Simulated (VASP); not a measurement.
**Lattice of LaSi3Ru across functionals and dispersion corrections**

How close do the usual functionals, with and without dispersion, come to the cell of LaSi3Ru? The levels: LDA, PBEsol, r2SCAN, r2SCAN + rVV10, optB88-vdW and optB86b-vdW. The start is a computed cell from the Materials Project.

Calculated with VASP 6.6.1; LDA; plane waves and PAW (La, Si, Ru_pv), in the first sound run; inputs show where later runs differ.

The experiments to compare with:

For LaRuSi3, BaNiSn3-type tetragonal (arc melted, annealed at 900 C), “Signatures of spin-glass behavior in the induced magnetic moment system PrRuSi3” (2014, arxiv:1407.5209) gives, by powder X-ray diffraction, Rietveld: lattice constant a 4.263 ± 0.001 Å; lattice constant c 9.944 ± 0.001 Å.

Report form: the programs' logs are mostly left out.

## (1) Starting point

Before any relaxation, the start is as follows. It takes space group I4mm (No. 107, tetragonal). Conventional cell: a = 4.265 Å, b = 4.265 Å, c = 9.964 Å, α = 90.00°, β = 90.00°, γ = 90.00°. La has 12 Si at 3.12 to 3.37 Å and 5 Ru at 3.39 to 3.42 Å nearest. Nearest to Si lie 1 Ru at 2.37 Å and 4 Si at 2.65 Å and 4 La at 3.12 Å. Si has 2 Ru at 2.38 Å and 6 Si at 2.65 to 3.02 Å and 4 La at 3.19 to 3.37 Å nearest. Ru has 5 Si at 2.37 to 2.38 Å and 5 La at 3.39 to 3.42 Å nearest. Farther neighbours are not listed.

## (2) Relaxation with LDA

Properties are meant for the cell that this level of theory prefers, so cell and atoms are relaxed first (ISIF = 3) until forces and stress are small; EDIFFG sets the threshold. LDA, the lowest rung, knows the local density alone.

The input, INCAR:

```
SYSTEM = LaSi3Ru
PREC = Accurate
ENCUT = 520
EDIFF = 1E-06
NELM = 100
ISMEAR = -1
SIGMA = 0.05
LREAL = .FALSE.
ALGO = Normal
GGA = CA
NBANDS = 24
LASPH = .TRUE.
LORBIT = 11
LWAVE = .FALSE.
LCHARG = .FALSE.
KPAR = 4
IBRION = 2
NSW = 60
ISIF = 3
EDIFFG = -0.01
```

The input, POSCAR:

```
LaSi3Ru
1.0
   -2.1327286600      2.1327286600      4.9822326100
    2.1327286600     -2.1327286600      4.9822326100
    2.1327286600      2.1327286600     -4.9822326100
La Si Ru
1 3 1
Direct
    0.9992937100      0.9992937100      0.0000000000
    0.4177275300      0.4177275300      0.0000000000
    0.2606647200      0.7606647200      0.5000000000
    0.7606647200      0.2606647200      0.5000000000
    0.6556503100      0.6556503100      0.0000000000
```

The input, KPOINTS:

```
Automatic mesh
0
Gamma
9 9 9
0 0 0
```

PAW data sets: La, Si and Ru_pv (PBE family, release 64).

Run with:

```
mpirun -np 4 vasp_std
```

It took 5.6 min on 4 MPI ranks of Intel Xeon 6975P-C (Granite Rapids), shared host; peak memory 1.7 GiB.

This run has no spin polarisation. Its electron count is odd, so without a moment it is a metal by construction. The PAW data sets were made with PBE, though LDA sets exist; this is a small mismatch. The run keeps the 8 symmetry operations of its start, so it cannot find a distortion of lower symmetry.

The steps of the relaxation:

| step | energy less that of the first step (eV) | largest force (eV/Å) | pressure (GPa) | volume (Å³) |
| --- | --- | --- | --- | --- |
| 1 | 0.0000 | 0.1908 | -4.64 | 90.65 |
| 2 | 0.0270 | 0.3227 | 6.62 | 83.93 |
| 3 | -0.0468 | 0.1187 | -0.08 | 87.59 |
| 4 | -0.0468 | 0.1218 | 0.02 | 87.53 |
| 5 | -0.0474 | 0.0321 | 0.02 | 87.47 |
| 6 | -0.0475 | 0.0436 | 0.04 | 87.44 |
| 7 | -0.0475 | 0.0421 | 0.05 | 87.45 |
| 8 | -0.0476 | 0.0077 | -0.09 | 87.50 |
| 9 | -0.0476 | 0.0091 | -0.08 | 87.50 |

| conventional cell, symmetrised | before | after | change |
| --- | --- | --- | --- |
| a (Å) | 4.265 | 4.213 | -1.2 % |
| b (Å) | 4.265 | 4.213 | -1.2 % |
| c (Å) | 9.964 | 9.859 | -1.1 % |
| volume (Å³/atom) | 18.13 | 17.50 | -3.5 % |

Final coordinates:

```cif
data_structure
_symmetry_space_group_name_H-M 'P 1'
_symmetry_Int_Tables_number 1
_cell_length_a 5.7598
_cell_length_b 5.7598
_cell_length_c 5.7598
_cell_angle_alpha 137.095
_cell_angle_beta 137.095
_cell_angle_gamma 62.292
_cell_volume 87.50
loop_
_atom_site_label
_atom_site_type_symbol
_atom_site_fract_x
_atom_site_fract_y
_atom_site_fract_z
_atom_site_occupancy
La1 La 0.99940 0.99940 0.00000 1
Si2 Si 0.41794 0.41794 0.00000 1
Si3 Si 0.26082 0.76082 0.50000 1
Si4 Si 0.76082 0.26082 0.50000 1
Ru5 Ru 0.65501 0.65501 0.00000 1
```

This step gave:

```
electrons                       : 37
bands                           : 24
irreducible k-points            : 75
symmetry operations             : 8
free energy (TOTEN)             : -37.91 eV
energy at zero smearing         : -37.90 eV
Fermi energy                    : 9.719 eV
pressure                        : -0.08140 GPa
metallic                        : yes
SCF cycles over all ionic steps : 65
```

It ends with a largest force of 0.009 eV/Å and a pressure of -0.08 GPa. The conventional cell has a = 4.213 and c = 9.859 Å.

## (3) Relaxation with PBEsol

This step: PBEsol; plane waves and PAW (La, Si, Ru_pv) (VASP 6.6.1).

PBEsol restores the gradient expansion of exchange and is tuned for the cells of solids.

INCAR: that of step 2 with these lines changed.

```diff
@@ -9,3 +9,3 @@
 ALGO = Normal
-GGA = CA
+GGA = PS
 NBANDS = 24
```

POSCAR is that of step 2.

KPOINTS is that of step 2.

Run with:

```
mpirun -np 4 vasp_std
```

Elapsed: 5.5 min, on 4 MPI ranks; peak memory 2 GiB; 20 min of CPU time.

The PAW data sets were made with PBE, which is usual practice but a small mismatch for other functionals.

Relaxation path:

| step | energy less that of the first step (eV) | largest force (eV/Å) | pressure (GPa) | volume (Å³) |
| --- | --- | --- | --- | --- |
| 1 | 0.0000 | 0.0971 | -2.90 | 90.65 |
| 2 | 0.0076 | 0.2071 | 3.74 | 86.41 |
| 3 | -0.0185 | 0.1003 | -0.03 | 88.68 |
| 4 | -0.0184 | 0.1019 | 0.05 | 88.64 |
| 5 | -0.0190 | 0.0297 | 0.04 | 88.58 |
| 6 | -0.0191 | 0.0362 | 0.05 | 88.54 |
| 7 | -0.0191 | 0.0358 | 0.05 | 88.55 |
| 8 | -0.0192 | 0.0010 | -0.07 | 88.61 |
| 9 | -0.0192 | 0.0076 | -0.05 | 88.60 |

| conventional cell, symmetrised | before | after | change |
| --- | --- | --- | --- |
| a (Å) | 4.265 | 4.229 | -0.9 % |
| b (Å) | 4.265 | 4.229 | -0.9 % |
| c (Å) | 9.964 | 9.909 | -0.6 % |
| volume (Å³/atom) | 18.13 | 17.72 | -2.3 % |

The relaxed structure:

```
La Si Ru
1.0
    -2.11439    2.11439    4.95441
     2.11439   -2.11439    4.95441
     2.11439    2.11439   -4.95441
La Si Ru
1 3 1
Direct
  0.99943 0.99943 0.00000
  0.41768 0.41768 0.00000
  0.26096 0.76096 0.50000
  0.76096 0.26096 0.50000
  0.65497 0.65497 0.00000
```

This step gave:

- free energy (TOTEN): -36.63 eV
- energy at zero smearing: -36.62 eV
- Fermi energy: 9.674 eV
- pressure: -0.05126 GPa
- SCF cycles over all ionic steps: 71

It ends at 17.72 Å³/atom, -2.3 % from the start, with -0.05 GPa left. The conventional cell has a = 4.229 and c = 9.909 Å.

## (4) Relaxation with r2SCAN

This step: r2SCAN; plane waves and PAW (La, Si, Ru_pv) (VASP 6.6.1).

r2SCAN adds the kinetic-energy density, costs more than a GGA and is run with LASPH.

INCAR: that of step 3 with these lines changed.

```diff
@@ -9,5 +9,5 @@
 ALGO = Normal
-GGA = PS
+METAGGA = R2SCAN
+LASPH = .TRUE.
 NBANDS = 24
-LASPH = .TRUE.
 LORBIT = 11
```

POSCAR is that of step 3.

KPOINTS is that of step 3.

Run with:

```
mpirun -np 4 vasp_std
```

Elapsed: 17 min, on 4 MPI ranks; peak memory 2.1 GiB; 67 min of CPU time.

Little changed from the start: no atom moved by 0.005 Å and no cell edge by 0.1 %.

It ends at 18.11 Å³/atom, -0.1 % from the start, with 0.02 GPa left. The conventional cell has a = 4.264 and c = 9.962 Å.

## (5) Relaxation with r2SCAN + rVV10

This step: r2SCAN with rVV10; plane waves and PAW (La, Si, Ru_pv) (VASP 6.6.1).

LUSE_VDW switches on a nonlocal correlation term for dispersion.

INCAR: that of step 4 with these lines changed.

```diff
@@ -10,2 +10,6 @@
 METAGGA = R2SCAN
+LUSE_VDW = .TRUE.
+IVDW_NL = 2
+BPARAM = 11.95
+CPARAM = 0.0093
 LASPH = .TRUE.
```

POSCAR is that of step 4.

KPOINTS is that of step 4.

Run with:

```
mpirun -np 4 vasp_std
```

Wall time 31 min (4 MPI ranks); peak memory 3.5 GiB.

The run was stopped at its time limit, by a STOPCAR file.

By then 6 ionic steps had been finished.

More ranks or a longer limit would be the way on, or going on from the last geometry.

## (6) Relaxation with optB88-vdW

This step: optB88-vdW; plane waves and PAW (La, Si, Ru_pv) (VASP 6.6.1).

optB88-vdW pairs nonlocal correlation with a B88-type exchange refitted to the binding of molecular dimers.

INCAR: that of step 5 with these lines changed.

```diff
@@ -9,7 +9,7 @@
 ALGO = Normal
-METAGGA = R2SCAN
+GGA = BO
+AGGAC = 0
 LUSE_VDW = .TRUE.
-IVDW_NL = 2
-BPARAM = 11.95
-CPARAM = 0.0093
+PARAM1 = 0.1833333333
+PARAM2 = 0.22
 LASPH = .TRUE.
```

POSCAR is that of step 5.

KPOINTS is that of step 5.

Run with:

```
mpirun -np 4 vasp_std
```

Wall time 18 min (4 MPI ranks); peak memory 4 GiB.

It ends at 18.45 Å³/atom, +1.7 % from the start, with -0.06 GPa left. The conventional cell has a = 4.299 and c = 9.983 Å.

## (7) Relaxation with optB86b-vdW

This step: optB86b-vdW; plane waves and PAW (La, Si, Ru_pv) (VASP 6.6.1).

optB86b-vdW pairs nonlocal correlation with a less repulsive exchange of B86b form.

INCAR: that of step 6 with these lines changed.

```diff
@@ -9,7 +9,7 @@
 ALGO = Normal
-GGA = BO
+GGA = MK
 AGGAC = 0
 LUSE_VDW = .TRUE.
-PARAM1 = 0.1833333333
-PARAM2 = 0.22
+PARAM1 = 0.1234
+PARAM2 = 1
 LASPH = .TRUE.
```

POSCAR is that of step 6.

KPOINTS is that of step 6.

Run with:

```
mpirun -np 4 vasp_std
```

Wall time 16 min (4 MPI ranks); peak memory 4 GiB.

It ends at 18.09 Å³/atom, -0.2 % from the start, with -0.03 GPa left. The conventional cell has a = 4.265 and c = 9.945 Å.

## (8) The cells as a table

This step: relaxed cells at several levels; plane waves and PAW (VASP 6.6.1).

No new run; the numbers come from the runs before.

Lengths are those of the conventional cell; cost is the wall time of each run, as given at its step, times its ranks, without the set-up around it. Results by level, by row:

| level | volume (Å³/atom) | change from the start (%) | a (Å) | c (Å) | cost (core minutes) |
| --- | --- | --- | --- | --- | --- |
| LDA | 17.5 | -3.5 | 4.213 | 9.859 | 22.4 |
| PBEsol | 17.72 | -2.3 | 4.229 | 9.909 | 21.9 |
| r2SCAN | 18.11 | -0.1 | 4.264 | 9.962 | 67.2 |
| optB88-vdW | 18.45 | 1.7 | 4.299 | 9.983 | 73.2 |
| optB86b-vdW | 18.09 | -0.2 | 4.265 | 9.945 | 65.9 |

## (9) Results

```json
{
 "volume, LDA": "17.50 Å³/atom",
 "volume, PBEsol": "17.72 Å³/atom",
 "volume, r2SCAN": "18.11 Å³/atom",
 "volume, optB88-vdW": "18.45 Å³/atom",
 "volume, optB86b-vdW": "18.09 Å³/atom"
}
```

For LaSi3Ru the levels give volumes between 17.50 Å³/atom (LDA) and 18.45 Å³/atom (optB88-vdW), a spread of 5.4 %, while the cost of the finished runs spans a factor of 3.3. Within 1 % of experiment on every length: PBEsol, r2SCAN, optB88-vdW and optB86b-vdW. The nearest, optB86b-vdW, took 3.0 times the core time of PBEsol and lowers the largest miss from 0.80 to 0.04 %. Thermal and zero-point expansion, often some tenths of a per cent in length, bear on this order: with the measured lengths lowered by an assumed 0.4 % the nearest becomes PBEsol. The costs hold the number of ionic steps as well as the price of the functional. Within 0.02 Å all end in space group I4mm; the runs can't lower the symmetry of the start. Not obtained: r2SCAN + rVV10, because the run hit its time limit. Each is a single relaxation on the plane waves of the start cell, so larger changes of volume carry a basis-set error that was not tested here.

Calculation against experiment:

| quantity | measured | LDA | PBEsol | r2SCAN | optB88-vdW | optB86b-vdW |
| --- | --- | --- | --- | --- | --- | --- |
| lattice constant a (Å) | 4.263 | 4.213 (-1.2 %) | 4.229 (-0.8 %) | 4.264 (+0.0 %) | 4.299 (+0.8 %) | 4.265 (+0.0 %) |
| lattice constant c (Å) | 9.944 | 9.859 (-0.9 %) | 9.909 (-0.4 %) | 9.962 (+0.2 %) | 9.983 (+0.4 %) | 9.945 (+0.0 %) |

Measured values from arxiv:1407.5209 (2014).

**Verdict.** For the lattice constant a, of the levels listed nearest comes r2SCAN (+0.0 %, good agreement) and farthest LDA (-1.2 %, fair agreement). For the lattice constant c, of the levels listed nearest comes optB86b-vdW (+0.0 %, good agreement) and farthest LDA (-0.9 %, fair agreement). The grades are ours: good and fair within 0.7 and 1.5 % for the lattice constant a and 0.8 and 2 % for the lattice constant c. Zero-point motion and thermal expansion are not in the computed lattice constants.

[Lines on the potential files, build, host, timing and source positions are cut from VASP's logs without a mark.]

[Logs are printed without paths, hosts, clocks, repeated set-up lines and the standing remarks that a program may print on its own settings, such as how far it seeks lower states.]

[Hosts, paths, dates, database ids (printed as entryN), source tags and the programs' standing remarks are cut or masked in the printed files.]

[A measured line is paired with the nearest computed mode of its activity, which favours agreement.]

[In band tables of VASP the shares of atoms and orbitals are scaled to a sum of 1 inside the atoms' spheres.]
